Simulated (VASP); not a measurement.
# CeC (Fm-3m) in VASP: reference runs, part 2 of 3

VASP 6.6.1.

## Step 3: Single point, PBE, collinear spin, ferromagnetic start (atoms moved at random, drawn with an rms of 0.05 Å)

Input file INCAR:

```
SYSTEM = CeC
PREC = Accurate ; ENCUT = 520
EDIFF = 1E-7 ; ISMEAR = -1
SIGMA = 0.05 ; LREAL = .FALSE.
LASPH = .TRUE. ; NELM = 100
ALGO = Normal ; ISIF = 2
LWAVE = .FALSE. ; LCHARG = .FALSE.
ISPIN = 2 ; MAGMOM = 1 0
LORBIT = 11 ; LMAXMIX = 6
GGA = PE ; NBANDS = 19
```

Input file KPOINTS:

```
Automatic mesh
0
G
  9 9 9
  0 0 0
```

Input file POSCAR:

```
CeC
1.0
    0.0000000000      2.5960690000      2.5960690000
    2.5960690000      0.0000000000      2.5960690000
    2.5960690000      2.5960690000      0.0000000000
Ce C
1 1
Direct
    0.0085300000     -0.0027280000      0.0019120000
    0.4999230000      0.5021150000      0.5027840000
```

Potentials or basis: VASP PAW PBE potentials, release 64 (Ce, C).

Launch:

```sh
> cat potpaw_PBE.64/Ce/POTCAR potpaw_PBE.64/C/POTCAR > POTCAR
> mpirun -np 1 vasp_std > vasp.out
```

OUTCAR:

```text
SYSTEM = CeC
   PREC = Accurate
   ENCUT = 520
   EDIFF = 1E-7
   ISMEAR = -1
   LREAL = .FALSE.
   LASPH = .TRUE.
   NELM = 100
   ISIF = 2
   ISPIN = 2
   LORBIT = 11
   GGA = PE

 ion  position               nearest neighbor table
   1  0.009  0.997  0.002-   2 2.58   2 2.58   2 2.59   2 2.61   2 2.61   2 2.62
   2  0.500  0.502  0.503-   1 2.58   1 2.58   1 2.59   1 2.61   1 2.61   1 2.62

  LATTYP: Found a face centered cubic cell.
 ALAT       =     5.1921380000

  Lattice vectors:

 A1 = (   0.0000000000,   2.5960690000,   2.5960690000)
 A2 = (   2.5960690000,   0.0000000000,   2.5960690000)
 A3 = (   2.5960690000,   2.5960690000,   0.0000000000)

Analysis of symmetry for initial positions (statically):
=====================================================================
 Subroutine PRICEL returns:
 Original cell was already a primitive cell.

 Routine SETGRP: Setting up the symmetry group for a
 face centered cubic supercell.

 Subroutine GETGRP returns: Found  1 space group operations
 (whereof  1 operations were pure point group operations)
 out of a pool of 48 trial point group operations.

The static configuration has the point symmetry C_1 .

Analysis of symmetry for dynamics (positions and initial velocities):
=====================================================================
 Subroutine PRICEL returns:
 Original cell was already a primitive cell.

 Routine SETGRP: Setting up the symmetry group for a
 face centered cubic supercell.

 Subroutine GETGRP returns: Found  1 space group operations
 (whereof  1 operations were pure point group operations)
 out of a pool of 48 trial point group operations.

The dynamic configuration has the point symmetry C_1 .

Analysis of structural, dynamic, and magnetic symmetry:
[... 151 lines left out ...]

 Free energy of the ion-electron system (eV)
  ---------------------------------------------------
  ext. energy  EPLUGINS =         0.00000000
  ---------------------------------------------------
  free energy    TOTEN  =       -15.27040709 eV

  energy without entropy =      -15.25622496  energy(sigma->0) =      -15.26331603

 E-fermi :   7.3935     XC(G=0): -11.2640

 val. band max:        7.3464994425   @ k =   0.3333   0.0000  -0.4444
 cond. band min:       7.4295945812   @ k =   0.2222   0.0000   0.2222
 fundamental gap:      0.0830951387
 Fermi energy:         7.3935201900

 spin component 1

 k-point     1 :       0.0000    0.0000    0.0000
  band No.  band energies     occupation
      1     -26.5818      1.00000
      2      -8.5825      1.00000
      3      -8.5822      1.00000
      4      -8.5819      1.00000
      5      -1.7284      1.00000
      6       6.7543      1.00000
[... 517 lines left out ...]
     18      11.8316      0.00000
     19      13.2123      0.00000

 [... further k-points ...]

 spin component 2

 k-point     1 :       0.0000    0.0000    0.0000
  band No.  band energies     occupation
      1     -26.5817      1.00000
      2      -8.5825      1.00000
      3      -8.5821      1.00000
      4      -8.5819      1.00000
      5      -1.7284      1.00000
      6       6.7543      1.00000
[... 517 lines left out ...]
     18      11.8316      0.00000
     19      13.2123      0.00000

 [... further k-points ...]

------------------------ aborting loop because EDIFF is reached ----------------------------------------

  FORCE on cell =-STRESS in cart. coord.  units (eV):
  Direction    XX          YY          ZZ          XY          YZ          ZX
  --------------------------------------------------------------------------------------
  -------------------------------------------------------------------------------------
  Total       -0.0297244     -0.0260029     -0.0322934      0.0014060     -0.0008809      0.0006891
  in kB       -1.3609600     -1.1905659     -1.4785843      0.0643730     -0.0403328      0.0315493
  external PRESSURE =      -1.3433701 kB  Pullay stress =       0.0000000 kB

 VOLUME and BASIS-vectors are now :
 -----------------------------------------------------------------------------
  energy-cutoff  :      520.00
  volume of cell :       34.99
      direct lattice vectors                 reciprocal lattice vectors
     0.000000000  2.596069000  2.596069000    -0.192598887  0.192598887  0.192598887
     2.596069000  0.000000000  2.596069000     0.192598887 -0.192598887  0.192598887
     2.596069000  2.596069000  0.000000000     0.192598887  0.192598887 -0.192598887

 POSITION                                       TOTAL-FORCE (eV/Angst)
 -----------------------------------------------------------------------------------
      2.59395      0.02711      2.61113        -0.001794      0.002381      0.001200
      2.60879      2.60310      2.60136         0.001794     -0.002381     -0.001200
 -----------------------------------------------------------------------------------
    total drift:                                0.000010     -0.000008     -0.000036

  FREE ENERGIE OF THE ION-ELECTRON SYSTEM (eV)
  ---------------------------------------------------
  free  energy   TOTEN  =       -15.2704070897 eV

  energy  without entropy=      -15.2562249627  energy(sigma->0) =      -15.26331603

 total charge

# of ion       s       p       d       f       tot
--------------------------------------------------
    1        2.041   5.740   1.015   0.864   9.660
    2        0.912   1.362   0.000   0.000   2.274
--------------------------------------------------
tot          2.953   7.101   1.015   0.864  11.933

 magnetization (x)

# of ion       s       p       d       f       tot
--------------------------------------------------
    1       -0.000   0.000  -0.000  -0.000  -0.000
    2        0.000   0.000   0.000   0.000   0.000
--------------------------------------------------
tot         -0.000   0.000  -0.000  -0.000  -0.000
```

Wall time 8.7 min (1 thread of AMD EPYC 9R45 (Zen 5), shared host); peak memory 0.47 GiB.

What came out:

| Quantity | Value |
| --- | --- |
| Free energy | -15.2704 eV |
| Pressure | -0.1 GPa |
| Largest force | 0.003 eV/Å |
| Band gap on the k mesh | none (metal or under the smearing width) |
| Net moment | 0.00 μB per cell |
| Valence electrons inside the program's atomic spheres | Ce 9.66; C 2.27 |

Forces on the atoms (eV/Å):
```
Ce  -0.002  0.002  0.001
C    0.002 -0.002 -0.001
```

Levels at points of the mesh, in eV from the Fermi level:
Spin up:
```
           k point  band 4  band 5  band 6  band 7  band 8  band 9  band 10  band 11  band 12  band 13
(0.00, 0.00, 0.00)  -15.98   -9.12   -0.64   -0.64   -0.64    0.26     0.92     0.92     0.92     2.24
```
Spin down:
| k point | band 5 | band 6 | band 7 | band 8 | band 9 | band 10 | band 11 | band 12 |
| --- | --- | --- | --- | --- | --- | --- | --- | --- |
| (0.00, 0.00, 0.00) | -9.12 | -0.64 | -0.64 | -0.64 | 0.26 | 0.92 | 0.92 | 0.92 |

Caveat: the magnetic or orbital state may not be the lowest; spin-orbit coupling is left out, which moves the levels of the heavy elements; without U or exact exchange the f levels are misplaced, which can close gaps and shift moments and volumes. The state reached can hang on the start; a lower one may exist.

## Step 4: Equation of state, PBE, collinear spin, ferromagnetic start, 16.45 Å³/atom (volume scaled by 0.94)

Input file INCAR:

```
SYSTEM = CeC
ALGO = Normal ; EDIFF = 1E-7
ENCUT = 520 ; GGA = PE
ISIF = 2 ; ISMEAR = -1
ISPIN = 2 ; LASPH = .TRUE.
LCHARG = .FALSE. ; LMAXMIX = 6
LORBIT = 11 ; LREAL = .FALSE.
LWAVE = .FALSE. ; MAGMOM = 1 0
NBANDS = 19 ; NELM = 100
PREC = Accurate ; SIGMA = 0.05
```

Input file KPOINTS:

```
k-points
0
G
  9 9 9
  0 0 0
```

Input file POSCAR:

```
CeC
1.0
    0.0000000000      2.5430731297      2.5430731297
    2.5430731297      0.0000000000      2.5430731297
    2.5430731297      2.5430731297      0.0000000000
Ce C
1 1
Direct
    0.0000000000      0.0000000000      0.0000000000
    0.5000000000      0.5000000000      0.5000000000
```

Launch:

```sh
> cat potpaw_PBE.64/Ce/POTCAR potpaw_PBE.64/C/POTCAR > POTCAR
> mpirun -np 1 vasp_std > vasp.out
```

It took 54 s on 1 thread of AMD EPYC 9R45 (Zen 5), shared host; peak memory 0.18 GiB.

It converged, with:

```
Free energy                                           : -15.2211 eV
Pressure                                              : 7.8 GPa
Band gap on the k mesh                                : none (metal or under the smearing width)
Net moment                                            : 0.00 μB per cell
Valence electrons inside the program's atomic spheres : Ce 9.76; C 2.31
```

Caveat: the magnetic or orbital state may not be the lowest; spin-orbit coupling is left out, which moves the levels of the heavy elements; without U or exact exchange the f levels are misplaced, which can close gaps and shift moments and volumes.

## Step 5: Equation of state, PBE, collinear spin, ferromagnetic start, 16.80 Å³/atom (volume scaled by 0.96)

Input file INCAR:

```
SYSTEM = CeC
PREC     = Accurate       ! precision mode
ENCUT    = 520            ! plane-wave cutoff, eV
EDIFF    = 1E-7           ! SCF threshold, eV
ISMEAR   = -1             ! smearing method
SIGMA    = 0.05           ! smearing width, eV
LREAL    = .False.        ! projectors in reciprocal space
LASPH    = .True.         ! aspherical terms in the spheres
NELM     = 100            ! most SCF steps
ALGO     = Normal         ! electronic algorithm
ISIF     = 2              ! what is computed and relaxed
LWAVE    = .False.        ! write WAVECAR
LCHARG   = .False.        ! write CHGCAR
ISPIN    = 2              ! spin polarisation
MAGMOM   = 1 0            ! initial moments
LORBIT   = 11             ! projections on sites
LMAXMIX  = 6              ! l up to which the mixer works
GGA      = PE             ! functional
NBANDS   = 19             ! bands
```

Input file KPOINTS:

```
regular mesh
0
Gamma
  9 9 9
  0 0 0
```

Input file POSCAR:

```
CeC
1.0
    0.0000000000      2.5609826854      2.5609826854
    2.5609826854      0.0000000000      2.5609826854
    2.5609826854      2.5609826854      0.0000000000
Ce C
1 1
Direct
    0.0000000000      0.0000000000      0.0000000000
    0.5000000000      0.5000000000      0.5000000000
```

Launch:

```sh
> cat potpaw_PBE.64/Ce/POTCAR potpaw_PBE.64/C/POTCAR > POTCAR
> mpirun -np 1 vasp_std > vasp.out
```

Wall time 62 s (1 thread of AMD EPYC 9R45 (Zen 5), shared host); peak memory 0.17 GiB.

It converged, with:

```
Free energy                                           : -15.2493 eV
Pressure                                              : 4.8 GPa
Band gap on the k mesh                                : none (metal or under the smearing width)
Net moment                                            : 0.00 μB per cell
Valence electrons inside the program's atomic spheres : Ce 9.72; C 2.29
```

Caveat: the magnetic or orbital state may not be the lowest; spin-orbit coupling is left out, which moves the levels of the heavy elements; without U or exact exchange the f levels are misplaced, which can close gaps and shift moments and volumes.

## Step 6: Equation of state, PBE, collinear spin, ferromagnetic start, 17.15 Å³/atom (volume scaled by 0.98)

Input file INCAR:

```
ALGO = Normal
EDIFF = 1E-7
ENCUT = 520
GGA = PE
ISIF = 2
ISMEAR = -1
ISPIN = 2
LASPH = True
LCHARG = False
LMAXMIX = 6
LORBIT = 11
LREAL = False
LWAVE = False
MAGMOM = 1 0
NBANDS = 19
NELM = 120
PREC = Accurate
SIGMA = 0.05
```

Input file KPOINTS:

```
k-points
0
Gamma
  9 9 9
```

Input file POSCAR:

```
CeC
1.0
    0.0000000000      2.5786451931      2.5786451931
    2.5786451931      0.0000000000      2.5786451931
    2.5786451931      2.5786451931      0.0000000000
Ce C
1 1
Direct
    0.0000000000      0.0000000000      0.0000000000
    0.5000000000      0.5000000000      0.5000000000
```

Potentials or basis: VASP PAW PBE potentials, release 64 (Ce, C).

Launch:

```sh
> cat potpaw_PBE.64/Ce/POTCAR potpaw_PBE.64/C/POTCAR > POTCAR
> mpirun -np 1 vasp_std > vasp.out
```

It took 60 s on 1 thread of AMD EPYC 9R45 (Zen 5), shared host; peak memory 0.18 GiB.

Results (log left out):

```
Free energy                                           : -15.2653 eV
Pressure                                              : 2.2 GPa
Band gap on the k mesh                                : none (metal or under the smearing width)
Net moment                                            : 0.00 μB per cell
Valence electrons inside the program's atomic spheres : Ce 9.69; C 2.28
```

Caveat: the magnetic or orbital state may not be the lowest; spin-orbit coupling is left out, which moves the levels of the heavy elements; without U or exact exchange the f levels are misplaced, which can close gaps and shift moments and volumes.

## Step 7: Equation of state, PBE, collinear spin, ferromagnetic start, 17.85 Å³/atom (volume scaled by 1.02)

Input file INCAR:

```
SYSTEM = CeC
ALGO = Normal
EDIFF = 1E-7
ENCUT = 520
GGA = PE
ISIF = 2
ISMEAR = -1
ISPIN = 2
LASPH = .TRUE.
LCHARG = .FALSE.
LMAXMIX = 6
LORBIT = 11
LREAL = .FALSE.
LWAVE = .FALSE.
MAGMOM = 1 0
NBANDS = 19
NELM = 100
PREC = Accurate
SIGMA = 0.05
```

Input file KPOINTS:

```
k-points
0
G
  9 9 9
  0 0 0
```

Input file POSCAR:

```
CeC
1.0
    0.0000000000      2.6132620110      2.6132620110
    2.6132620110      0.0000000000      2.6132620110
    2.6132620110      2.6132620110      0.0000000000
Ce C
1 1
Direct
    0.0000000000      0.0000000000      0.0000000000
    0.5000000000      0.5000000000      0.5000000000
```

Launch:

```sh
> cat potpaw_PBE.64/Ce/POTCAR potpaw_PBE.64/C/POTCAR > POTCAR
> mpirun -np 1 vasp_std > vasp.out
```

Run time: 51 s. Hardware: 1 thread of AMD EPYC 9R45 (Zen 5), shared host; peak memory 0.18 GiB.

The run converged. Its results:

```
Free energy                                           : -15.2655 eV
Pressure                                              : -2.3 GPa
Band gap on the k mesh                                : none (metal or under the smearing width)
Net moment                                            : 0.00 μB per cell
Valence electrons inside the program's atomic spheres : Ce 9.63; C 2.26
```

Caveat: the magnetic or orbital state may not be the lowest; spin-orbit coupling is left out, which moves the levels of the heavy elements; without U or exact exchange the f levels are misplaced, which can close gaps and shift moments and volumes.

(Continued in part 3 of 3.)
